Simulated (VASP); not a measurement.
# In3Te3I (Pnma) in VASP: single point with LDA

Aim: the single point of In3Te3I with LDA.

All numbers are computed with VASP 6.6.1; they aren't measurements. Logs are shortened: lines on timing, memory, paths and dates and some standing lists are left out, and cuts for length are marked.

### Step 1. The cell of the first run

The structure is orthorhombic, space group Pnma (No. 62). The conventional cell has a = 11.425 Å, b = 4.273 Å, c = 19.369 Å, α = 90.00°, β = 90.00°, γ = 90.00°. Within 3.6 Å of In (site symmetry m) lie 1 In at 2.75 Å and 3 Te at 2.80 to 2.84 Å. Within 3.6 Å of In (site symmetry m) lie 1 I at 2.73 Å and 3 Te at 2.78 to 2.80 Å. Within 3.6 Å of In (site symmetry m) lie 1 In at 2.75 Å and 3 Te at 2.82 to 2.83 Å. Te (site symmetry m) has 3 In at 2.80 to 2.83 Å and 2 I at 3.71 Å within 3.8 Å. Within 3.7 Å of Te (site symmetry m) lie 3 In at 2.78 to 2.84 Å. Te (site symmetry m) has 3 In at 2.80 to 2.82 Å and 2 I at 3.85 to 3.92 Å and 2 Te at 4.07 Å within 4.1 Å. I (site symmetry m) has 2 In at 2.73 to 4.12 Å and 9 Te at 3.71 to 4.47 Å and 2 I at 4.27 Å within 4.5 Å.

### Step 2. Single point, LDA

INCAR reads:

```
PREC = Accurate
ENCUT = 520
EDIFF = 1E-6
ISMEAR = -1
SIGMA = 0.01
LREAL = Auto
LASPH = True
NELM = 60
ALGO = Normal
ISIF = 2
LWAVE = False
LCHARG = False
NBANDS = 148
KPAR = 4
```

KPOINTS reads:

```
Automatic mesh
0
Gamma
  3 6 2
```

POSCAR reads:

```
In3Te3I
1.0
   11.4250116865      0.0000000000      0.0000000000
    0.0000000000      4.2727202990      0.0000000000
    0.0000000000      0.0000000000     19.3689963105
In Te I
12 12 4
Direct
    0.8172611052      0.2500000000      0.5146914494
    0.3518139498      0.2500000000      0.6332623015
    0.9411912283      0.2500000000      0.3929333094
    0.0588087717      0.7500000000      0.6070666906
    0.1827388948      0.7500000000      0.4853085506
    0.5588087717      0.7500000000      0.8929333094
    0.6481860502      0.7500000000      0.3667376985
    0.4411912283      0.2500000000      0.1070666906
    0.6827388948      0.7500000000      0.0146914494
    0.3172611052      0.2500000000      0.9853085506
    0.8518139498      0.2500000000      0.8667376985
    0.1481860502      0.7500000000      0.1332623015
    0.2463312108      0.7500000000      0.7027555485
    0.1532799858      0.7500000000      0.9896105928
    0.8467200142      0.2500000000      0.0103894072
    0.3467200142      0.2500000000      0.4896105928
    0.6532799858      0.7500000000      0.5103894072
    0.9131536755      0.2500000000      0.6479251870
    0.4131536755      0.2500000000      0.8520748130
    0.2536687892      0.2500000000      0.2027555485
    0.5868463245      0.7500000000      0.1479251870
    0.0868463245      0.7500000000      0.3520748130
    0.7463312108      0.7500000000      0.7972444515
    0.7536687892      0.2500000000      0.2972444515
    0.0796887173      0.2500000000      0.8250390923
    0.9203112827      0.7500000000      0.1749609077
    0.5796887173      0.2500000000      0.6749609077
    0.4203112827      0.7500000000      0.3250390923
```

Potentials or basis: VASP PAW LDA potentials, release 64 (In_d, Te, I).

Command:

```sh
cat potpaw_LDA.64/In_d/POTCAR potpaw_LDA.64/Te/POTCAR potpaw_LDA.64/I/POTCAR > POTCAR
mpirun -np 4 vasp_std > vasp.out
```

OUTCAR:

```text
PREC = Accurate
   ENCUT = 520
   EDIFF = 1E-6
   ISMEAR = -1
   LREAL = Auto
   LASPH = True
   NELM = 60
   ISIF = 2

 ion  position               nearest neighbor table
   1  0.817  0.250  0.515-   3 2.75  18 2.80  17 2.84  17 2.84   4 3.92   4 3.92
   2  0.352  0.250  0.633-  27 2.73  16 2.78  13 2.80  13 2.80   4 4.00   4 4.00
   3  0.941  0.250  0.393-   1 2.75  22 2.82  22 2.82  24 2.83   5 3.92   5 3.92   7 4.00   7 4.00

   4  0.059  0.750  0.607-   5 2.75  18 2.82  18 2.82  13 2.83   1 3.92   1 3.92   2 4.00   2 4.00
[... 13 lines left out ...]
  15  0.847  0.250  0.010-  11 2.78   9 2.84   9 2.84
  16  0.347  0.250  0.490-   2 2.78   5 2.84   5 2.84
  17  0.653  0.750  0.510-   7 2.78   1 2.84   1 2.84
  18  0.913  0.250  0.648-   1 2.80   4 2.82   4 2.82
  19  0.413  0.250  0.852-  10 2.80   6 2.82   6 2.82
  20  0.254  0.250  0.203-  12 2.80  12 2.80   8 2.83
  21  0.587  0.750  0.148-   9 2.80   8 2.82   8 2.82
  22  0.087  0.750  0.352-   5 2.80   3 2.82   3 2.82
  23  0.746  0.750  0.797-  11 2.80  11 2.80   6 2.83
  24  0.754  0.250  0.297-   7 2.80   7 2.80   3 2.83
  25  0.080  0.250  0.825-  11 2.73
  26  0.920  0.750  0.175-  12 2.73
  27  0.580  0.250  0.675-   2 2.73
  28  0.420  0.750  0.325-   7 2.73

  LATTYP: Found a simple orthorhombic cell.
 ALAT       =     4.2727202990
 B/A-ratio  =     2.6739432696
 C/A-ratio  =     4.5331767481

  Lattice vectors:

 A1 = (   0.0000000000,  -4.2727202990,   0.0000000000)
 A2 = (  11.4250116865,   0.0000000000,   0.0000000000)
 A3 = (   0.0000000000,   0.0000000000,  19.3689963105)

Analysis of symmetry for initial positions (statically):
=====================================================================
 Subroutine PRICEL returns:
 Original cell was already a primitive cell.

 Routine SETGRP: Setting up the symmetry group for a
 simple orthorhombic supercell.

 Subroutine GETGRP returns: Found  8 space group operations
 (whereof  2 operations were pure point group operations)
 out of a pool of  8 trial point group operations.

The static configuration has the point symmetry S_2 .
 The point group associated with its full space group is D_2h.

Analysis of symmetry for dynamics (positions and initial velocities):
=====================================================================
 Subroutine PRICEL returns:
 Original cell was already a primitive cell.

 Routine SETGRP: Setting up the symmetry group for a
 simple orthorhombic supercell.

 Subroutine GETGRP returns: Found  8 space group operations
 (whereof  2 operations were pure point group operations)
[... 152 lines left out ...]
   ISIF   =      2    stress and relaxation
   ISYM   =      2    0-nonsym 1-usesym 2-fastsym
   POTIM  = 0.5000    time-step for ionic-motion
   TEBEG  =    0.0;   TEEND  =   0.0 temperature during run
   PSTRESS=    0.0 pullay stress
   NELECT =     256.0000    total number of electrons
   NUPDOWN=      -1.0000    fix difference up-down
   EMIN   =  10.00;   EMAX   =-10.00  energy-range for DOS
   EFERMI =   0.00;   METHOD = LEGACY
   ISMEAR =    -1;   SIGMA  =   0.01  broadening in eV -4-tet -1-fermi 0-gaus
   EFERMI_NEDOS =   21; number of points for ismear=-14 and -15
   IALGO  =     38    algorithm
   IMIX   =      4    mixing-type and parameters
     AMIX     =   0.40;   BMIX     =  1.00
     AMIX_MAG =   1.60;   BMIX_MAG =  1.00
  volume/ion in A,a.u.               =      33.77       227.88
  Fermi-wavevector in a.u.,A,eV,Ry     =   1.059088  2.001386 15.261213  1.121668
  Thomas-Fermi vector in A             =   2.194421
   LORBIT       =      0    0 simple, 1 ext, 2 COOP (PROOUT), +10 PAW based schemes
   GGA     = CA    functional components
   LHFCALC =     F    Hartree Fock is set to
   AEXX    =    0.0000 exact exchange contribution
   IVDW    =     0    specifies the selected vdW correction
   LEPSILON=     F    determine dielectric tensor
   LRPA    =     F    only Hartree local field effects (RPA)
 non-spin polarized calculation
  energy-cutoff  :      520.00
  volume of cell :      945.51
 maximum number of plane-waves:     25536
 NGX is ok and might be reduce to    90
   NGX = 43   NGY = 15   NGZ = 73

 number of electron     256.0000052 magnetization

 Free energy of the ion-electron system (eV)
  ---------------------------------------------------
  ext. energy  EPLUGINS =         0.00000000
  ---------------------------------------------------
  free energy    TOTEN  =      -101.70494639 eV

  energy without entropy =     -101.70494639  energy(sigma->0) =     -101.70494639

 E-fermi :   4.7760     XC(G=0):  -9.1768

 val. band max:        4.4981041391   @ k =   0.0000   0.1667   0.0000
 cond. band min:       5.6916898808   @ k =   0.0000   0.0000   0.0000
 fundamental gap:      1.1935857417
 Fermi energy:         4.7760487671

 k-point     1 :       0.0000    0.0000    0.0000
  band No.  band energies     occupation
      1      -9.8759      2.00000
      2      -9.8717      2.00000
      3      -9.8668      2.00000
      4      -9.8608      2.00000
      5      -9.8493      2.00000
      6      -9.8457      2.00000
[... 2277 lines left out ...]
    139       7.1730      0.00000
    140       7.1730      0.00000
 [bands above 140 left out]

------------------------ aborting loop because EDIFF is reached ----------------------------------------

  FORCE on cell =-STRESS in cart. coord.  units (eV):
  Direction    XX          YY          ZZ          XY          YZ          ZX
  --------------------------------------------------------------------------------------
  -------------------------------------------------------------------------------------
  Total        0.5183850      0.5168250      0.6382262      0.0000000      0.0000000      0.0000000
  in kB        0.8784049      0.8757616      1.0814763      0.0000000      0.0000000      0.0000000
  external PRESSURE =       0.9452142 kB  Pullay stress =       0.0000000 kB

 VOLUME and BASIS-vectors are now :
 -----------------------------------------------------------------------------
  energy-cutoff  :      520.00
  volume of cell :      945.51
      direct lattice vectors                 reciprocal lattice vectors
    11.425011686  0.000000000  0.000000000     0.087527263  0.000000000  0.000000000
     0.000000000  4.272720299  0.000000000     0.000000000  0.234042935  0.000000000
     0.000000000  0.000000000 19.368996310     0.000000000  0.000000000  0.051628901

 POSITION                                       TOTAL-FORCE (eV/Angst)
 -----------------------------------------------------------------------------------
      9.33722      1.06818      9.96906         0.023220      0.000000      0.018799
      4.01948      1.06818     12.26566         0.020010      0.000000      0.011328
     10.75312      1.06818      7.61072         0.002007      0.000000      0.021873
      0.67189      3.20454     11.75827        -0.002007     -0.000000     -0.021873
      2.08779      3.20454      9.39994        -0.023220     -0.000000     -0.018799
      6.38440      3.20454     17.29522        -0.002007      0.000000      0.021873
[... 20 lines left out ...]
      6.62295      1.06818     13.07332         0.005779     -0.000000      0.003020
      4.80206      3.20454      6.29568        -0.005779      0.000000     -0.003020
 -----------------------------------------------------------------------------------
    total drift:                                0.000000     -0.000000      0.000000

  FREE ENERGIE OF THE ION-ELECTRON SYSTEM (eV)
  ---------------------------------------------------
  free  energy   TOTEN  =      -101.7049463881 eV

  energy  without entropy=     -101.7049463881  energy(sigma->0) =     -101.70494639
```

stdout:

```text
POSCAR found type information on POSCAR InTeI
 POSCAR found :  3 types and      28 ions
 scaLAPACK will be used
 LDA part: xc-table for (Slater(with rela. corr.)+CA(PZ))
 , standard interpolation
 POSCAR, INCAR and KPOINTS ok, starting setup
 FFT: planning ... GRIDC
 FFT: planning ... GRID_SOFT
 FFT: planning ... GRID
 WAVECAR not read
 entering main loop
```

It took 20 min on 4 MPI ranks of Intel Xeon Platinum 8488C (Sapphire Rapids), shared host; peak memory 1.6 GiB.

Results:

- Free energy: -101.7049 eV
- Pressure: 0.1 GPa
- Largest force: 0.037 eV/Å
- Band gap on the k mesh: 1.19 eV (least direct gap 1.21 eV)

Forces on the atoms (eV/Å):
```
In   0.023  0.000  0.019
In   0.020  0.000  0.011
In   0.002  0.000  0.022
In  -0.002  0.000 -0.022
In  -0.023  0.000 -0.019
In  -0.002  0.000  0.022
In  -0.020  0.000 -0.011
In   0.002  0.000 -0.022
In  -0.023  0.000  0.019
In   0.023  0.000 -0.019
In   0.020  0.000 -0.011
In  -0.020  0.000  0.011
Te  -0.001  0.000  0.033
Te  -0.023  0.000 -0.022
Te   0.023  0.000  0.022
Te   0.023  0.000 -0.022
Te  -0.023  0.000  0.022
Te  -0.015  0.000  0.033
Te  -0.015  0.000 -0.033
Te   0.001  0.000  0.033
Te   0.015  0.000  0.033
Te   0.015  0.000 -0.033
Te  -0.001  0.000 -0.033
Te   0.001  0.000 -0.033
I    0.006  0.000 -0.003
I   -0.006  0.000  0.003
I    0.006  0.000  0.003
I   -0.006  0.000 -0.003
```

Levels at points of the mesh, in eV from the valence-band top:
| k point | band 124 | band 125 | band 126 | band 127 | band 128 | band 129 | band 130 | band 131 | band 132 | band 133 |
| --- | --- | --- | --- | --- | --- | --- | --- | --- | --- | --- |
| (0.00, 0.00, 0.00) | -0.23 | -0.21 | -0.14 | -0.06 | -0.02 | 1.19 | 1.58 | 1.64 | 1.65 | 1.89 |
| (0.00, 0.50, 0.00) | -1.03 | -0.69 | -0.69 | -0.40 | -0.40 | 1.52 | 1.52 | 1.68 | 1.68 | 1.92 |
| (0.00, 0.00, 0.50) | -0.36 | -0.13 | -0.13 | -0.05 | -0.05 | 1.32 | 1.32 | 1.78 | 1.78 | 2.06 |
| (0.00, 0.50, 0.50) | -0.73 | -0.69 | -0.69 | -0.61 | -0.61 | 1.60 | 1.60 | 1.74 | 1.74 | 1.88 |

Caveat: spin-orbit coupling is left out, which moves the levels of the heavy elements. A k mesh can miss the band edges.
